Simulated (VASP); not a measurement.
Write the native input for VASP 6.6.1 that does the following.

```
Task                   : relaxation of cell and atoms
Functional             : LDA
Potentials or basis    : VASP PAW LDA potentials, release 64 (S, W_sv)
Cutoff                 : 600 eV
k mesh                 : 12 × 12 × 1
Occupations            : gaussian, width 0.03 eV
Spin                   : no spin polarisation
Further INCAR settings : ALGO = Normal; EDIFF = 1e-07; IBRION = 2; EDIFFG = -0.005; NSW = 90; ISIF = 3
```

The structure of WS2 lies in POSCAR:

```
WS2                                     
1.0
    3.1304137306     -0.0000000000      0.0000000000
   -1.5652068653      2.7110178198      0.0000000000
    0.0000000000      0.0000000000     27.2936903300
  S               W             
     4     2
Direct
     0.3333333300000021    0.6666666699999979    0.3317794013458670
     0.3333333300000021    0.6666666699999979    0.4462168703582780
     0.0000000000000000    0.0000000000000000    0.5542223711907086
     0.0000000000000000    0.0000000000000000    0.6686851249803188
     0.6666666699999979    0.3333333300000021    0.3889768089161533
     0.3333333300000021    0.6666666699999979    0.6114969032086763
```

These files were run (other wordings do the same):

INCAR

```
SYSTEM = WS2
ALGO     = Normal         ! electronic algorithm
EDIFF    = 1E-7           ! SCF threshold, eV
EDIFFG   = -0.005         ! ionic threshold
ENCUT    = 600            ! plane-wave cutoff, eV
IBRION   = 2              ! ionic algorithm
ISIF     = 3              ! what is computed and relaxed
ISMEAR   = 0              ! smearing method
KPAR     = 2            
LASPH    = .True.         ! aspherical terms in the spheres
LATTICE_CONSTRAINTS= .TRUE. .TRUE. .FALSE.
LCHARG   = .False.        ! write CHGCAR
LREAL    = .False.        ! projectors in reciprocal space
LWAVE    = .False.        ! write WAVECAR
NELM     = 80             ! most SCF steps
NSW      = 90             ! ionic steps
PREC     = Accurate       ! precision mode
SIGMA    = 0.03           ! smearing width, eV
```

KPOINTS

```
k-points
0
Gamma
  12 12 1
  0 0 0
```

Potentials or basis: VASP PAW LDA potentials, release 64 (S, W_sv).

The run is started by

```console
$ cat potpaw_LDA.64/S/POTCAR potpaw_LDA.64/W_sv/POTCAR > POTCAR
$ mpirun -np 2 vasp_std > vasp.out
```

Results of the run:

```json
{
  "Energy gained by relaxing": "0.0 meV/atom",
  "Ionic steps": "3",
  "Largest force after relaxing": "0.003 eV/Å",
  "Band gap on the k mesh": "1.37 eV, indirect (least direct gap 1.90 eV)"
}
```

Caveat: spin-orbit coupling is left out, which moves the levels of the heavy elements.

Wall time 2.6 min on 2 MPI ranks on AMD EPYC 9R45 (Zen 5), on a shared host, peak memory 0.39 GiB a rank.
